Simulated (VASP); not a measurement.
# Ta2Sb (P-31m) in VASP: further runs

Runs on Ta2Sb. Level: PBEsol. Tasks: single point.

Program: VASP 6.6.1. These are calculated values, not measurements. Logs are shortened: lines on timing, memory, paths and dates and some standing lists are left out, and cuts for length are marked.

## 1. The cell of the first run

The structure is trigonal, space group P-31m (No. 162). The conventional cell has a = 5.846 Å, b = 5.846 Å, c = 5.455 Å, α = 90.00°, β = 90.00°, γ = 120.00°. Within 3.1 Å of Ta (site symmetry m) lie 3 Sb at 2.37 to 2.39 Å. Sb (site symmetry 32) has 6 Ta at 2.39 Å within 3.2 Å. Sb (site symmetry -3m) has 6 Ta at 2.37 Å within 3.1 Å.

## 2. Single point, PBEsol

File INCAR:

```
SYSTEM = Ta2Sb
PREC     = Accurate       ! precision mode
ENCUT    = 520            ! plane-wave cutoff, eV
EDIFF    = 1E-6           ! SCF threshold, eV
ISMEAR   = 0              ! smearing method
SIGMA    = 0.1            ! smearing width, eV
LREAL    = .False.        ! projectors in reciprocal space
LASPH    = .True.         ! aspherical terms in the spheres
NELM     = 80             ! most SCF steps
ALGO     = Normal         ! electronic algorithm
ISIF     = 2              ! what is computed and relaxed
LWAVE    = .False.        ! write WAVECAR
LCHARG   = .False.        ! write CHGCAR
GGA      = PS             ! functional
NBANDS   = 50             ! bands
```

File KPOINTS:

```
Automatic mesh
0
Gamma
  6 6 4
  0 0 0
```

File POSCAR:

```
Ta2Sb
1.0
    5.8455143129      0.0000000000      0.0000000000
   -2.9227571565      5.0623638932      0.0000000000
    0.0000000000      0.0000000000      5.4551966775
Ta Sb
6 3
Direct
    0.6668041045      0.6668041045      0.7527922812
    0.0000000000      0.3331958955      0.7527922812
    0.3331958955      0.0000000000      0.7527922812
    0.3331958955      0.3331958955      0.2472077188
    0.0000000000      0.6668041045      0.2472077188
    0.6668041045      0.0000000000      0.2472077188
    0.6666666667      0.3333333333      0.5000000000
    0.3333333333      0.6666666667      0.5000000000
    0.0000000000      0.0000000000      0.0000000000
```

Potentials or basis: VASP PAW PBE potentials, release 64 (Ta_pv, Sb).

On the command line:

```bash
> cat potpaw_PBE.64/Ta_pv/POTCAR potpaw_PBE.64/Sb/POTCAR > POTCAR
> mpirun -np 1 vasp_std > vasp.out
```

OUTCAR:

```text
SYSTEM = Ta2Sb
   PREC = Accurate
   ENCUT = 520
   EDIFF = 1E-6
   ISMEAR = 0
   LREAL = .False.
   LASPH = .True.
   NELM = 80
   ISIF = 2
   GGA = PS

 ion  position               nearest neighbor table
   1  0.667  0.667  0.753-   9 2.37   8 2.39   7 2.39   5 3.33   6 3.33   4 3.33   3 3.37   2 3.37
                             2 3.38   3 3.38   2 3.38   3 3.38   5 3.38   6 3.38   4 3.38
   2  0.000  0.333  0.753-   9 2.37   7 2.39   8 2.39   4 3.33   6 3.33   5 3.33   3 3.37   1 3.37
                             3 3.38   1 3.38   1 3.38   3 3.38   4 3.38   6 3.38   5 3.38
   3  0.333  0.000  0.753-   9 2.37   8 2.39   7 2.39   5 3.33   4 3.33   6 3.33   1 3.37   2 3.37
                             2 3.38   1 3.38   1 3.38   2 3.38   5 3.38   4 3.38   6 3.38
   4  0.333  0.333  0.247-   9 2.37   7 2.39   8 2.39   2 3.33   3 3.33   1 3.33   6 3.37   5 3.37
                             5 3.38   6 3.38   5 3.38   6 3.38   2 3.38   3 3.38   1 3.38
   5  0.000  0.667  0.247-   9 2.37   8 2.39   7 2.39   1 3.33   3 3.33   2 3.33   6 3.37   4 3.37
                             6 3.38   4 3.38   4 3.38   6 3.38   1 3.38   3 3.38   2 3.38
   6  0.667  0.000  0.247-   9 2.37   7 2.39   8 2.39   2 3.33   1 3.33   3 3.33   4 3.37   5 3.37
                             5 3.38   4 3.38   4 3.38   5 3.38   2 3.38   1 3.38   3 3.38
   7  0.667  0.333  0.500-   2 2.39   6 2.39   3 2.39   5 2.39   4 2.39   1 2.39   8 3.37   8 3.37
                             8 3.37
   8  0.333  0.667  0.500-   5 2.39   3 2.39   6 2.39   2 2.39   1 2.39   4 2.39   7 3.37   7 3.37
                             7 3.37
   9  0.000  0.000  0.000-   3 2.37   6 2.37   4 2.37   1 2.37   5 2.37   2 2.37

  LATTYP: Found a hexagonal cell.
 ALAT       =     5.8455143129
 C/A-ratio  =     0.9332278368

  Lattice vectors:

 A1 = (   5.8455143129,   0.0000000000,   0.0000000000)
 A2 = (  -2.9227571565,   5.0623638932,   0.0000000000)
 A3 = (   0.0000000000,   0.0000000000,   5.4551966775)

Analysis of symmetry for initial positions (statically):
=====================================================================
 Subroutine PRICEL returns:
 Original cell was already a primitive cell.

 Routine SETGRP: Setting up the symmetry group for a
 hexagonal supercell.

 Subroutine GETGRP returns: Found 12 space group operations
 (whereof 12 operations were pure point group operations)
 out of a pool of 24 trial point group operations.

The static configuration has the point symmetry D_3d.

Analysis of symmetry for dynamics (positions and initial velocities):
=====================================================================
 Subroutine PRICEL returns:
 Original cell was already a primitive cell.

 Routine SETGRP: Setting up the symmetry group for a
 hexagonal supercell.

 Subroutine GETGRP returns: Found 12 space group operations
 (whereof 12 operations were pure point group operations)
 out of a pool of 24 trial point group operations.

The dynamic configuration has the point symmetry D_3d.

 Subroutine INISYM returns: Found 12 space group operations
 (whereof 12 operations are pure point group operations),
 and found     1 'primitive' translations

----------------------------------------------------------------------------------------

                                     Primitive cell

  volume of cell :     161.4308

  direct lattice vectors                    reciprocal lattice vectors
     5.845514313  0.000000000  0.000000000     0.171071346  0.098768088  0.000000000
    -2.922757156  5.062363893  0.000000000     0.000000000  0.197536175  0.000000000
     0.000000000  0.000000000  5.455196678     0.000000000  0.000000000  0.183311448

  length of vectors
     5.845514313  5.845514313  5.455196678     0.197536175  0.197536175  0.183311448

  position of ions in fractional coordinates (direct lattice)
     0.666804105  0.666804105  0.752792281
     0.000000000  0.333195895  0.752792281
     0.333195895  0.000000000  0.752792281
     0.333195895  0.333195895  0.247207719
     0.000000000  0.666804105  0.247207719
     0.666804105  0.000000000  0.247207719
     0.666666667  0.333333333  0.500000000
     0.333333333  0.666666667  0.500000000
     0.000000000  0.000000000  0.000000000

  ion indices of the primitive-cell ions
   primitive index   ion index
                 1           1
                 2           2
                 3           3
                 4           4
                 5           5
                 6           6
                 7           7
                 8           8
                 9           9

----------------------------------------------------------------------------------------

 KPOINTS: Automatic mesh

Automatic generation of k-mesh.
 Grid dimensions read from file:
 generate k-points for:    6    6    4

 Generating k-lattice:

  Cartesian coordinates                     Fractional coordinates (reciprocal lattice)
     0.028511891  0.016461348  0.000000000     0.166666667  0.000000000  0.000000000
     0.000000000  0.032922696  0.000000000     0.000000000  0.166666667  0.000000000
     0.000000000  0.000000000  0.045827862     0.000000000  0.000000000  0.250000000

  Length of vectors
     0.032922696  0.032922696  0.045827862

  Shift w.r.t. Gamma in fractional coordinates (k-lattice)
     0.000000000  0.000000000  0.000000000

 Subroutine IBZKPT returns following result:
 ===========================================

 Found     24 irreducible k-points:

 Following reciprocal coordinates:
            Coordinates               Weight
  0.000000  0.000000  0.000000      1.000000
  0.166667  0.000000  0.000000      6.000000
  0.333333  0.000000  0.000000      6.000000
  0.500000  0.000000  0.000000      3.000000
  0.166667  0.166667  0.000000      6.000000
  0.333333  0.166667  0.000000     12.000000
[... 16 lines left out ...]
  0.333333  0.166667  0.500000     12.000000
  0.333333  0.333333  0.500000      2.000000
   k-points           NKPTS =     24   k-points in BZ     NKDIM =     24   number of bands    NBANDS=     50
   number of dos      NEDOS =    301   number of ions     NIONS =      9
   total plane-waves  NPLWV =  96768
   dimension x,y,z NGX =    48 NGY =   48 NGZ =   42
   dimension x,y,z NGXF=    96 NGYF=   96 NGZF=   84
   ions per type =               6   3
   NGX,Y,Z   is equivalent  to a cutoff of  13.65, 13.65, 12.80 a.u.
   NGXF,Y,Z  is equivalent  to a cutoff of  27.30, 27.30, 25.60 a.u.
 SYSTEM =  Ta2Sb
   PREC   = accura    normal or accurate (medium, high low for compatibility)
   ISTART =      0    job   : 0-new  1-cont  2-samecut
   ICHARG =      2    charge: 1-file 2-atom 10-const
   ISPIN  =      1    spin polarized calculation?
   LNONCOLLINEAR =      F non collinear calculations
   LSORBIT =      F    spin-orbit coupling
   LASPH  =      T    aspherical Exc in radial PAW
   ENCUT  =  520.0 eV  38.22 Ry    6.18 a.u.  10.87 10.87 10.14*2*pi/ulx,y,z
   NELM   =     80;   NELMIN=  2; NELMDL= -5     # of ELM steps
   EDIFF  = 0.1E-05   stopping-criterion for ELM
   LREAL  =      F    real-space projection
[... 7 lines left out ...]
   TEBEG  =    0.0;   TEEND  =   0.0 temperature during run
   PSTRESS=    0.0 pullay stress
   NELECT =      81.0000    total number of electrons
   NUPDOWN=      -1.0000    fix difference up-down
   EMIN   =  10.00;   EMAX   =-10.00  energy-range for DOS
   EFERMI =   0.00;   METHOD = LEGACY
   ISMEAR =     0;   SIGMA  =   0.10  broadening in eV -4-tet -1-fermi 0-gaus
   EFERMI_NEDOS =   21; number of points for ismear=-14 and -15
   IALGO  =     38    algorithm
   IMIX   =      4    mixing-type and parameters
     AMIX     =   0.40;   BMIX     =  1.00
     AMIX_MAG =   1.60;   BMIX_MAG =  1.00
  volume/ion in A,a.u.               =      17.94       121.04
  Fermi-wavevector in a.u.,A,eV,Ry     =   1.300891  2.458328 23.025386  1.692318
  Thomas-Fermi vector in A             =   2.432061
   LORBIT       =      0    0 simple, 1 ext, 2 COOP (PROOUT), +10 PAW based schemes
   GGA     = PS    functional components
   LHFCALC =     F    Hartree Fock is set to
   AEXX    =    0.0000 exact exchange contribution
   IVDW    =     0    specifies the selected vdW correction
   LEPSILON=     F    determine dielectric tensor
   LRPA    =     F    only Hartree local field effects (RPA)
 non-spin polarized calculation
 Gauss-broadening in eV      SIGMA  =   0.10
  energy-cutoff  :      520.00
  volume of cell :      161.43
 maximum number of plane-waves:      4377
 NGX is ok and might be reduce to    48
   NGX = 21   NGY = 21   NGZ = 21

 number of electron      81.0000007 magnetization

 Free energy of the ion-electron system (eV)
  ---------------------------------------------------
  ext. energy  EPLUGINS =         0.00000000
  ---------------------------------------------------
  free energy    TOTEN  =       -68.16444320 eV

  energy without entropy =      -68.13273149  energy(sigma->0) =      -68.14858735

 E-fermi :   8.5363     XC(G=0): -12.3547

 val. band max:        8.5321183767   @ k =   0.3333   0.0000   0.0000
 cond. band min:       8.5414899341   @ k =  -0.1667   0.5000   0.2500
 fundamental gap:      0.0093715573
 Fermi energy:         8.5363103556

 k-point     1 :       0.0000    0.0000    0.0000
  band No.  band energies     occupation
      1     -26.6888      2.00000
      2     -26.3485      2.00000
      3     -26.3485      2.00000
      4     -26.3456      2.00000
      5     -26.3412      2.00000
      6     -26.3412      2.00000
[... 42 lines left out ...]
     49      10.6849      0.00000
     50      10.7027      0.00000

 k-point     2 :       0.1667    0.0000    0.0000
  band No.  band energies     occupation
      1     -26.6739      2.00000
      2     -26.4060      2.00000
      3     -26.4035      2.00000
      4     -26.3527      2.00000
      5     -26.3162      2.00000
      6     -26.2864      2.00000
[... 1158 lines left out ...]
 k-point    24 :       0.3333    0.3333    0.5000
  band No.  band energies     occupation
      1     -26.5692      2.00000
      2     -26.4819      2.00000
      3     -26.4819      2.00000
      4     -26.3347      2.00000
      5     -26.3038      2.00000
      6     -26.3038      2.00000
[... 42 lines left out ...]
     49      10.4831      0.00000
     50      10.4838      0.00000

------------------------ aborting loop because EDIFF is reached ----------------------------------------

  FORCE on cell =-STRESS in cart. coord.  units (eV):
  Direction    XX          YY          ZZ          XY          YZ          ZX
  --------------------------------------------------------------------------------------
  -------------------------------------------------------------------------------------
  Total       65.8154683     65.8154683     58.4810489     -0.0000000      0.0000000     -0.0000000
  in kB      653.2088458    653.2088458    580.4158113     -0.0000000      0.0000000     -0.0000000
  external PRESSURE =     628.9445010 kB  Pullay stress =       0.0000000 kB

 VOLUME and BASIS-vectors are now :
 -----------------------------------------------------------------------------
  energy-cutoff  :      520.00
  volume of cell :      161.43
      direct lattice vectors                 reciprocal lattice vectors
     5.845514313  0.000000000  0.000000000     0.171071346  0.098768088  0.000000000
    -2.922757156  5.062363893  0.000000000     0.000000000  0.197536175  0.000000000
     0.000000000  0.000000000  5.455196678     0.000000000  0.000000000  0.183311448

 POSITION                                       TOTAL-FORCE (eV/Angst)
 -----------------------------------------------------------------------------------
      1.94891      3.37561      4.10663        -0.277753     -0.481082      3.070433
     -0.97385      1.68676      4.10663        -0.277753      0.481082      3.070433
      1.94770      0.00000      4.10663         0.555505     -0.000000      3.070433
      0.97385      1.68676      1.34857         0.277753      0.481082     -3.070433
     -1.94891      3.37561      1.34857         0.277753     -0.481082     -3.070433
      3.89781      0.00000      1.34857        -0.555505      0.000000     -3.070433
      2.92276      1.68745      2.72760         0.000000      0.000000      0.000000
     -0.00000      3.37491      2.72760         0.000000     -0.000000      0.000000
      0.00000      0.00000      0.00000         0.000000      0.000000      0.000000
 -----------------------------------------------------------------------------------
    total drift:                                0.000000      0.000000      0.000000

  FREE ENERGIE OF THE ION-ELECTRON SYSTEM (eV)
  ---------------------------------------------------
  free  energy   TOTEN  =       -68.1644432039 eV

  energy  without entropy=      -68.1327314870  energy(sigma->0) =      -68.14858735
```

Run time: 98 s. Hardware: 1 thread of Intel Xeon 6975P-C (Granite Rapids), shared host; peak memory 0.38 GiB.

What came out:

```yaml
Free_energy: -68.1644 eV
Pressure: 62.9 GPa
Largest_force: 3.120 eV/Å
Band_gap_on_the_k_mesh: zero (an odd number of electrons rules out a gap without spin polarisation)
```

Forces in eV/Å, atoms in the order of the input:
```
Ta  -0.278 -0.481  3.070
Ta  -0.278  0.481  3.070
Ta   0.556  0.000  3.070
Ta   0.278  0.481 -3.070
Ta   0.278 -0.481 -3.070
Ta  -0.556  0.000 -3.070
Sb   0.000  0.000  0.000
Sb   0.000  0.000  0.000
Sb   0.000  0.000  0.000
```

Stress tensor (GPa, compression positive):
```
65.32  0.00  0.00
 0.00 65.32  0.00
 0.00  0.00 58.04
```

Caveat: the stress differs along the axes, from 58 to 65 GPa; the PAW data sets were made with another functional, which shifts forces and pressure a little; spin-orbit coupling is left out, which moves the levels of the heavy elements.

## 3. Single point, PBEsol

This run uses another cell than the first one, of 23.43 Å³/atom.

File INCAR:

```
ALGO     = Normal         # electronic algorithm
EDIFF    = 1E-7           # SCF threshold, eV
ENCUT    = 520            # plane-wave cutoff, eV
GGA      = PS             # functional
ISIF     = 2              # what is computed and relaxed
ISMEAR   = 0              # smearing method
LASPH    = True           # aspherical terms in the spheres
LCHARG   = False          # write CHGCAR
LREAL    = False          # projectors in reciprocal space
LWAVE    = False          # write WAVECAR
NBANDS   = 50             # bands
NELM     = 60             # most SCF steps
PREC     = Accurate       # precision mode
SIGMA    = 0.1            # smearing width, eV
```

File KPOINTS:

```
k-points
0
Gamma
  6 6 6
```

File POSCAR:

```
Ta2Sb
1.0
    6.3435408212      0.0000000000      0.0000000000
   -3.1717704106      5.4936675011      0.0000000000
    0.0000000000      0.0000000000      6.0501870347
Ta Sb
6 3
Direct
    0.6114338698      0.6114338698      0.8285410112
    0.0000000000      0.3885661302      0.8285410112
    0.3885661302      0.0000000000      0.8285410112
    0.3885661302      0.3885661302      0.1714589888
    0.0000000000      0.6114338698      0.1714589888
    0.6114338698      0.0000000000      0.1714589888
    0.6666666667      0.3333333333      0.5000000000
    0.3333333333      0.6666666667      0.5000000000
    0.0000000000      0.0000000000      0.0000000000
```

Potentials or basis: VASP PAW PBE potentials, release 64 (Ta_pv, Sb).

On the command line:

```bash
> cat potpaw_PBE.64/Ta_pv/POTCAR potpaw_PBE.64/Sb/POTCAR > POTCAR
> mpirun -np 1 vasp_std > vasp.out
```

It took 3 min on 1 thread of Intel Xeon 6975P-C (Granite Rapids), shared host; peak memory 0.48 GiB.

It converged, with:

```
Free energy            : -83.0354 eV
Pressure               : 0.2 GPa
Largest force          : 0.018 eV/Å
Band gap on the k mesh : zero (an odd number of electrons rules out a gap without spin polarisation)
```

Forces in eV/Å, atoms in the order of the input:
```
Ta  -0.008 -0.014  0.010
Ta  -0.008  0.014  0.010
Ta   0.016  0.000  0.010
Ta   0.008  0.014 -0.010
Ta   0.008 -0.014 -0.010
Ta  -0.016  0.000 -0.010
Sb   0.000  0.000  0.000
Sb   0.000  0.000  0.000
Sb   0.000  0.000  0.000
```

Levels at points of the mesh, in eV from the Fermi level:
| k point | band 36 | band 37 | band 38 | band 39 | band 40 | band 41 | band 42 | band 43 | band 44 | band 45 |
| --- | --- | --- | --- | --- | --- | --- | --- | --- | --- | --- |
| (0.00, 0.00, 0.00) | -0.65 | -0.65 | -0.42 | -0.42 | -0.29 | -0.29 | 0.33 | 0.58 | 0.58 | 1.71 |
| (0.50, 0.00, 0.00) | -0.64 | -0.58 | -0.43 | -0.27 | -0.20 | 0.16 | 0.69 | 0.87 | 0.99 | 1.28 |
| (0.00, 0.00, 0.50) | -0.85 | -0.81 | -0.52 | -0.52 | 0.01 | 0.01 | 0.92 | 1.90 | 1.90 | 1.96 |
| (0.50, 0.00, 0.50) | -0.85 | -0.68 | -0.49 | -0.44 | -0.33 | -0.32 | 1.00 | 1.06 | 1.33 | 1.45 |

Caveat: the PAW data sets were made with another functional, which shifts forces and pressure a little; spin-orbit coupling is left out, which moves the levels of the heavy elements.
